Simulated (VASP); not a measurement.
# Shielding tensors and field gradients of CaCl2, part 2 of 3

What are the shielding tensors of CaCl2? The cell is of the rutile type, one of the forms listed for this formula, which need not be the common one. The start is a computed cell from the Materials Project.

VASP 6.6.1, plane waves and PAW; the level of theory is named at each step.

So far. Step 2 (Ground state): The cell has a gap of 5.06 eV on this mesh and a pressure of -2.7 GPa, which holds the misfit of the given cell and coordinates with this functional, and any error of cutoff, mesh and data sets. Forces of up to 0.074 eV/Å remain in these settings, with PBE data sets under LDA.

### 3. Shielding tensors

This step: chemical shifts by linear response (GIPAW), LDA; plane waves and PAW (Ca_sv, Cl) (VASP 6.6.1).

LCHIMAG computes the induced currents by linear response. It needs tightly converged orbitals and a cutoff well above the default; LEFG adds the field gradients at no cost.

Contents of INCAR:

```
SYSTEM = CaCl2
PREC = Accurate
ENCUT = 380
EDIFF = 1E-09
NELM = 100
ISMEAR = 0
SIGMA = 0.01
LREAL = .FALSE.
ALGO = Normal
GGA = CA
NBANDS = 30
LWAVE = .FALSE.
LCHARG = .FALSE.
KPAR = 2
LCHIMAG = .TRUE.
LEFG = .TRUE.
DQ = 0.001
ICHIBARE = 1
LNMR_SYM_RED = .TRUE.
```

Contents of POSCAR:

```
CaCl2
1.0
    6.4052384500      0.0000000000      0.0000000000
    0.0000000000      6.4052384500      0.0000000000
    0.0000000000      0.0000000000      4.1843254500
Ca Cl
2 4
Direct
    0.0000000000      0.0000000000      0.0000000000
    0.5000000000      0.5000000000      0.5000000000
    0.1967961300      0.8032038700      0.5000000000
    0.3032038700      0.3032038700      0.0000000000
    0.8032038700      0.1967961300      0.5000000000
    0.6967961300      0.6967961300      0.0000000000
```

Contents of KPOINTS:

```
Automatic mesh
0
Gamma
4 4 6
0 0 0
```

PAW data sets: Ca_sv and Cl (LDA family, release 64).

Launch:

```console
mpirun -np 2 vasp_std
```

Log:

```text
[banner, memory and clock lines left out]
running    2 mpi-ranks, on    1 nodes
 distrk:  each k-point on    1 cores,    2 groups
 distr:  one band on    1 cores,    1 groups

 POSCAR found type information on POSCAR CaCl
 POSCAR found :  2 types and       6 ions
 LDA part: xc-table for (Slater(with rela. corr.)+CA(PZ))
 , standard interpolation
 POSCAR, INCAR and KPOINTS ok, starting setup
 FFT: planning ... GRIDC
 FFT: planning ... GRID_SOFT
 FFT: planning ... GRID
 WAVECAR not read
 entering main loop
       N       E                     dE             d eps       ncg     rms          rms(c)
DAV:   1     0.379368007889E+03    0.37937E+03   -0.19263E+04  1472   0.115E+03
DAV:   2     0.108172726617E+01   -0.37829E+03   -0.36887E+03  1970   0.316E+02
DAV:   3    -0.272824906862E+02   -0.28364E+02   -0.28267E+02  2120   0.842E+01
DAV:   4    -0.283960616664E+02   -0.11136E+01   -0.11123E+01  2336   0.159E+01
DAV:   5    -0.284408411094E+02   -0.44779E-01   -0.44773E-01  2154   0.213E+00    0.668E+00
DAV:   6    -0.279678931190E+02    0.47295E+00   -0.12146E+00  1760   0.415E+00    0.444E+00
DAV:   7    -0.279134436844E+02    0.54449E-01   -0.32907E-01  2032   0.246E+00    0.170E+00
DAV:   8    -0.279119782644E+02    0.14654E-02   -0.37689E-02  1944   0.112E+00    0.188E-01
DAV:   9    -0.279122995321E+02   -0.32127E-03   -0.33948E-03  2464   0.283E-01    0.929E-02
DAV:  10    -0.279125062760E+02   -0.20674E-03   -0.34548E-04  1976   0.856E-02    0.210E-02
DAV:  11    -0.279125296435E+02   -0.23368E-04   -0.36384E-05  1962   0.345E-02    0.892E-03
DAV:  12    -0.279125298800E+02   -0.23642E-06   -0.39386E-06  2024   0.124E-02    0.310E-03
DAV:  13    -0.279125300386E+02   -0.15864E-06   -0.44311E-07  2322   0.333E-03    0.114E-03
DAV:  14    -0.279125300629E+02   -0.24335E-07   -0.39312E-08  1936   0.120E-03    0.412E-04
DAV:  15    -0.279125300694E+02   -0.64861E-08   -0.87630E-09  2018   0.519E-04    0.185E-04
DAV:  16    -0.279125300693E+02    0.11187E-09   -0.56231E-10  1152   0.151E-04
ion   1
     0.0000000     0.0080311     0.0000000    -0.0838405     0.0000000    -0.0000000
     0.0000398     0.0080311     0.0000000    -0.0838405     0.0000000    -0.0000000
     0.0000548     0.0080311     0.0000000    -0.0838405     0.0000000    -0.0000000
     0.0000754     0.0080311     0.0000000    -0.0838405     0.0000000    -0.0000000
     0.0001039     0.0080311     0.0000000    -0.0838405     0.0000000    -0.0000000

     0.0000000     3.1347350     0.0000000     6.1326204     0.0000000    -0.0000000
     0.0000398     3.1347181     0.0000000     6.1325873     0.0000000    -0.0000000
     0.0000548     3.1347083     0.0000000     6.1325681     0.0000000    -0.0000000
     0.0000754     3.1346921     0.0000000     6.1325364     0.0000000    -0.0000000
     0.0001039     3.1346658     0.0000000     6.1324849     0.0000000    -0.0000000

ion   2
     0.0000000    -0.0080311     0.0000000    -0.0838405     0.0000000    -0.0000000
     0.0000398    -0.0080311     0.0000000    -0.0838405     0.0000000    -0.0000000
     0.0000548    -0.0080311     0.0000000    -0.0838405     0.0000000    -0.0000000
     0.0000754    -0.0080311     0.0000000    -0.0838405     0.0000000    -0.0000000
     0.0001039    -0.0080311     0.0000000    -0.0838405     0.0000000    -0.0000000

     0.0000000    -3.1347350     0.0000000     6.1326204     0.0000000    -0.0000000
     0.0000398    -3.1347181     0.0000000     6.1325873     0.0000000    -0.0000000
     0.0000548    -3.1347083     0.0000000     6.1325681     0.0000000    -0.0000000
     0.0000754    -3.1346921     0.0000000     6.1325364     0.0000000    -0.0000000
     0.0001039    -3.1346658     0.0000000     6.1324849     0.0000000    -0.0000000

ion   3
     0.0000000     2.0316454    -0.0000000    -0.6370515    -0.0000000     0.0000000
     0.0000382     2.0316454    -0.0000000    -0.6370515    -0.0000000     0.0000000
     0.0000526     2.0316454    -0.0000000    -0.6370515    -0.0000000     0.0000000
     0.0000724     2.0316454    -0.0000000    -0.6370515    -0.0000000     0.0000000
     0.0000997     2.0316453    -0.0000000    -0.6370515    -0.0000000     0.0000000

     0.0000000    40.9766784    -0.0000000   -11.5008022    -0.0000000     0.0000000
     0.0000382    40.9765290    -0.0000000   -11.5007606    -0.0000000     0.0000000
     0.0000526    40.9764386    -0.0000000   -11.5007355    -0.0000000     0.0000000
     0.0000724    40.9762887    -0.0000000   -11.5006938    -0.0000000     0.0000000
     0.0000997    40.9760417    -0.0000000   -11.5006250    -0.0000000     0.0000000

ion   4
     0.0000000    -2.0316454    -0.0000000    -0.6370515    -0.0000000    -0.0000000
     0.0000382    -2.0316454    -0.0000000    -0.6370515    -0.0000000    -0.0000000
     0.0000526    -2.0316454    -0.0000000    -0.6370515    -0.0000000    -0.0000000
     0.0000724    -2.0316454    -0.0000000    -0.6370515    -0.0000000    -0.0000000
     0.0000997    -2.0316453    -0.0000000    -0.6370515    -0.0000000    -0.0000000

     0.0000000   -40.9766784    -0.0000000   -11.5008022    -0.0000000    -0.0000000
     0.0000382   -40.9765290    -0.0000000   -11.5007606    -0.0000000    -0.0000000
     0.0000526   -40.9764386    -0.0000000   -11.5007355    -0.0000000    -0.0000000
     0.0000724   -40.9762887    -0.0000000   -11.5006938    -0.0000000    -0.0000000
     0.0000997   -40.9760417    -0.0000000   -11.5006250    -0.0000000    -0.0000000

ion   5
     0.0000000     2.0316454    -0.0000000    -0.6370515    -0.0000000    -0.0000000
     0.0000382     2.0316454    -0.0000000    -0.6370515    -0.0000000    -0.0000000
     0.0000526     2.0316454    -0.0000000    -0.6370515    -0.0000000    -0.0000000
     0.0000724     2.0316454    -0.0000000    -0.6370515    -0.0000000    -0.0000000
     0.0000997     2.0316453    -0.0000000    -0.6370515    -0.0000000    -0.0000000

     0.0000000    40.9766784    -0.0000000   -11.5008022    -0.0000000    -0.0000000
     0.0000382    40.9765290    -0.0000000   -11.5007606    -0.0000000    -0.0000000
     0.0000526    40.9764386    -0.0000000   -11.5007355    -0.0000000    -0.0000000
     0.0000724    40.9762887    -0.0000000   -11.5006938    -0.0000000    -0.0000000
     0.0000997    40.9760417    -0.0000000   -11.5006250    -0.0000000    -0.0000000

ion   6
     0.0000000    -2.0316454    -0.0000000    -0.6370515    -0.0000000    -0.0000000
     0.0000382    -2.0316454    -0.0000000    -0.6370515    -0.0000000    -0.0000000
     0.0000526    -2.0316454    -0.0000000    -0.6370515    -0.0000000    -0.0000000
     0.0000724    -2.0316454    -0.0000000    -0.6370515    -0.0000000    -0.0000000
[...]
RMM:   3    -0.163409224837E+03   -0.53234E+00   -0.15534E+00  2795   0.406E+00
RMM:   4    -0.163453182485E+03   -0.43958E-01   -0.14256E-01  2817   0.102E+00
RMM:   5    -0.163455378882E+03   -0.21964E-02   -0.62691E-03  2825   0.217E-01
RMM:   6    -0.163455541677E+03   -0.16280E-03   -0.50797E-04  2928   0.541E-02
RMM:   7    -0.163455552660E+03   -0.10983E-04   -0.39170E-05  2877   0.129E-02
RMM:   8    -0.163455553543E+03   -0.88270E-06   -0.27115E-06  2887   0.345E-03
RMM:   9    -0.163455553611E+03   -0.68684E-07   -0.25643E-07  2463   0.931E-04
RMM:  10    -0.163455553617E+03   -0.58880E-08   -0.17807E-08  1814   0.267E-04
RMM:  11    -0.163455553618E+03   -0.42155E-09   -0.14665E-09  1268   0.983E-05
BDIR= 3  IDIR= 1  IQ=  0
DAV:   1    -0.110263605219E+04   -0.11026E+04   -0.13431E-10  1134   0.742E-05
DAV:   2    -0.110263605219E+04    0.12051E-09   -0.40516E-11  1134   0.360E-05
       N       E                     dE             d eps       ncg     rms
RMM:   1    -0.156545530347E+03   -0.15655E+03   -0.35795E+02  1988   0.105E+02
RMM:   2    -0.162862040691E+03   -0.63165E+01   -0.18314E+01  2602   0.152E+01
RMM:   3    -0.163393443354E+03   -0.53140E+00   -0.15509E+00  2793   0.406E+00
RMM:   4    -0.163437300211E+03   -0.43857E-01   -0.14230E-01  2798   0.102E+00
RMM:   5    -0.163439491010E+03   -0.21908E-02   -0.62427E-03  2777   0.217E-01
RMM:   6    -0.163439652584E+03   -0.16157E-03   -0.50349E-04  2869   0.539E-02
RMM:   7    -0.163439663619E+03   -0.11035E-04   -0.38967E-05  2796   0.129E-02
RMM:   8    -0.163439664504E+03   -0.88481E-06   -0.27244E-06  2771   0.345E-03
RMM:   9    -0.163439664572E+03   -0.68251E-07   -0.25495E-07  2338   0.927E-04
RMM:  10    -0.163439664578E+03   -0.58125E-08   -0.17502E-08  1749   0.267E-04
RMM:  11    -0.163439664579E+03   -0.42820E-09   -0.14761E-09  1230   0.989E-05
BDIR= 3  IDIR= 1  IQ=  1
DAV:   1    -0.110263649537E+04   -0.11026E+04   -0.46640E-02  1608   0.117E+00
DAV:   2    -0.110263682207E+04   -0.32669E-03   -0.32669E-03  1922   0.312E-01
DAV:   3    -0.110263683543E+04   -0.13359E-04   -0.13359E-04  2392   0.497E-02
DAV:   4    -0.110263683564E+04   -0.21855E-06   -0.21860E-06  2088   0.568E-03
DAV:   5    -0.110263683565E+04   -0.47523E-08   -0.47626E-08  2050   0.775E-04
DAV:   6    -0.110263683565E+04   -0.22851E-09   -0.19073E-09  1296   0.154E-04
       N       E                     dE             d eps       ncg     rms
RMM:   1    -0.156534758350E+03   -0.15653E+03   -0.35791E+02  1988   0.105E+02
RMM:   2    -0.162845589278E+03   -0.63108E+01   -0.18291E+01  2601   0.152E+01
RMM:   3    -0.163376283314E+03   -0.53069E+00   -0.15502E+00  2794   0.406E+00
RMM:   4    -0.163419913261E+03   -0.43630E-01   -0.14161E-01  2819   0.102E+00
RMM:   5    -0.163422073301E+03   -0.21600E-02   -0.61936E-03  2826   0.217E-01
RMM:   6    -0.163422232528E+03   -0.15923E-03   -0.50180E-04  2929   0.538E-02
RMM:   7    -0.163422243434E+03   -0.10905E-04   -0.38689E-05  2873   0.129E-02
RMM:   8    -0.163422244321E+03   -0.88696E-06   -0.27703E-06  2898   0.349E-03
RMM:   9    -0.163422244390E+03   -0.69429E-07   -0.25940E-07  2460   0.940E-04
RMM:  10    -0.163422244396E+03   -0.59498E-08   -0.18082E-08  1818   0.270E-04
RMM:  11    -0.163422244396E+03   -0.42385E-09   -0.14560E-09  1274   0.984E-05
BDIR= 3  IDIR= 2  IQ= -1
DAV:   1    -0.110263836755E+04   -0.11026E+04   -0.46481E-02  1608   0.117E+00
DAV:   2    -0.110263870160E+04   -0.33406E-03   -0.33406E-03  1926   0.313E-01
DAV:   3    -0.110263871909E+04   -0.17492E-04   -0.17492E-04  2358   0.543E-02
DAV:   4    -0.110263871936E+04   -0.26699E-06   -0.26691E-06  2072   0.624E-03
DAV:   5    -0.110263871937E+04   -0.89913E-08   -0.90543E-08  1968   0.925E-04
DAV:   6    -0.110263871937E+04   -0.38426E-09   -0.39286E-09  1328   0.171E-04
       N       E                     dE             d eps       ncg     rms
RMM:   1    -0.157212858285E+03   -0.15721E+03   -0.36142E+02  1996   0.105E+02
RMM:   2    -0.163592334100E+03   -0.63795E+01   -0.18934E+01  2645   0.153E+01
RMM:   3    -0.164095603217E+03   -0.50327E+00   -0.15125E+00  2826   0.399E+00
RMM:   4    -0.164136113990E+03   -0.40511E-01   -0.12897E-01  2791   0.983E-01
RMM:   5    -0.164138347956E+03   -0.22340E-02   -0.67726E-03  2838   0.219E-01
RMM:   6    -0.164138519130E+03   -0.17117E-03   -0.51669E-04  2896   0.543E-02
RMM:   7    -0.164138530132E+03   -0.11002E-04   -0.39110E-05  2880   0.132E-02
RMM:   8    -0.164138531040E+03   -0.90814E-06   -0.28308E-06  2835   0.343E-03
RMM:   9    -0.164138531114E+03   -0.73579E-07   -0.28320E-07  2446   0.945E-04
RMM:  10    -0.164138531120E+03   -0.61819E-08   -0.17353E-08  1784   0.265E-04
RMM:  11    -0.164138531120E+03   -0.46754E-09   -0.16942E-09  1269   0.101E-04
BDIR= 3  IDIR= 2  IQ=  0
DAV:   1    -0.110263605219E+04   -0.11026E+04   -0.13574E-10  1134   0.742E-05
DAV:   2    -0.110263605219E+04    0.73669E-10   -0.50305E-11  1134   0.360E-05
       N       E                     dE             d eps       ncg     rms
RMM:   1    -0.157225226376E+03   -0.15723E+03   -0.36151E+02  1996   0.105E+02
RMM:   2    -0.163608247022E+03   -0.63830E+01   -0.18951E+01  2646   0.153E+01
RMM:   3    -0.164111782356E+03   -0.50354E+00   -0.15132E+00  2826   0.398E+00
RMM:   4    -0.164152107516E+03   -0.40325E-01   -0.12763E-01  2775   0.977E-01
RMM:   5    -0.164154332329E+03   -0.22248E-02   -0.67762E-03  2796   0.218E-01
RMM:   6    -0.164154503385E+03   -0.17106E-03   -0.51565E-04  2848   0.540E-02
RMM:   7    -0.164154514342E+03   -0.10957E-04   -0.38958E-05  2803   0.131E-02
RMM:   8    -0.164154515245E+03   -0.90268E-06   -0.28119E-06  2734   0.340E-03
RMM:   9    -0.164154515318E+03   -0.73123E-07   -0.28095E-07  2317   0.936E-04
RMM:  10    -0.164154515324E+03   -0.61090E-08   -0.16977E-08  1710   0.264E-04
RMM:  11    -0.164154515325E+03   -0.47515E-09   -0.16922E-09  1226   0.102E-04
BDIR= 3  IDIR= 2  IQ=  1
DAV:   1    -0.110263300466E+04   -0.11026E+04   -0.46489E-02  1608   0.117E+00
DAV:   2    -0.110263333878E+04   -0.33413E-03   -0.33413E-03  1926   0.313E-01
DAV:   3    -0.110263335631E+04   -0.17528E-04   -0.17528E-04  2378   0.543E-02
DAV:   4    -0.110263335657E+04   -0.25980E-06   -0.25985E-06  2086   0.603E-03
DAV:   5    -0.110263335658E+04   -0.70404E-08   -0.69769E-08  1958   0.828E-04
DAV:   6    -0.110263335658E+04   -0.36584E-09   -0.31310E-09  1308   0.159E-04
       N       E                     dE             d eps       ncg     rms
RMM:   1    -0.157237073599E+03   -0.15724E+03   -0.36160E+02  1996   0.105E+02
RMM:   2    -0.163622144068E+03   -0.63851E+01   -0.18962E+01  2646   0.153E+01
RMM:   3    -0.164126158407E+03   -0.50401E+00   -0.15148E+00  2826   0.399E+00
RMM:   4    -0.164166530447E+03   -0.40372E-01   -0.12783E-01  2791   0.977E-01
RMM:   5    -0.164168749424E+03   -0.22190E-02   -0.67648E-03  2839   0.218E-01
RMM:   6    -0.164168919954E+03   -0.17053E-03   -0.51833E-04  2897   0.542E-02
RMM:   7    -0.164168930964E+03   -0.11010E-04   -0.39183E-05  2880   0.132E-02
RMM:   8    -0.164168931872E+03   -0.90810E-06   -0.28443E-06  2843   0.344E-03
RMM:   9    -0.164168931946E+03   -0.73924E-07   -0.28522E-07  2448   0.947E-04
RMM:  10    -0.164168931953E+03   -0.62155E-08   -0.17601E-08  1784   0.267E-04
RMM:  11    -0.164168931953E+03   -0.46813E-09   -0.16811E-09  1269   0.101E-04
       N       E                     dE             d eps       ncg     rms
RLQ:   1    -0.216583035626E+01   -0.21658E+01   -0.35797E+01  2004   0.290E+01
RLQ:   2    -0.220850438330E+01   -0.42674E-01   -0.99135E-02  2413   0.121E+00
RLQ:   3    -0.221126564146E+01   -0.27613E-02   -0.33914E-03  2480   0.192E-01
RLQ:   4    -0.221137188868E+01   -0.10625E-03   -0.28428E-04  2537   0.471E-02
RLQ:   5    -0.221138004107E+01   -0.81524E-05   -0.19646E-05  2482   0.108E-02
RLQ:   6    -0.221138054887E+01   -0.50781E-06   -0.14727E-06  2387   0.272E-03
RLQ:   7    -0.221138058290E+01   -0.34026E-07   -0.10307E-07  2064   0.676E-04
RLQ:   8    -0.221138058535E+01   -0.24501E-08   -0.78515E-09  1570   0.193E-04
RLQ:   9    -0.221138058552E+01   -0.16839E-09   -0.47703E-10  1041   0.778E-05
```

Wall time 24 min (2 MPI ranks of AMD EPYC 7R43, shared host); peak memory 0.88 GiB; 46 min of CPU time.

(Continued in part 3 of 3.)

[Lines on the potential files, build, host, timing and source positions are cut from VASP's logs without a mark.]

[Logs are printed without paths, hosts, clocks, repeated set-up lines and the standing remarks that a program may print on its own settings, such as how far it seeks lower states.]

[Hosts, paths, dates, database ids (printed as entryN), source tags and the programs' standing remarks are cut or masked in the printed files.]
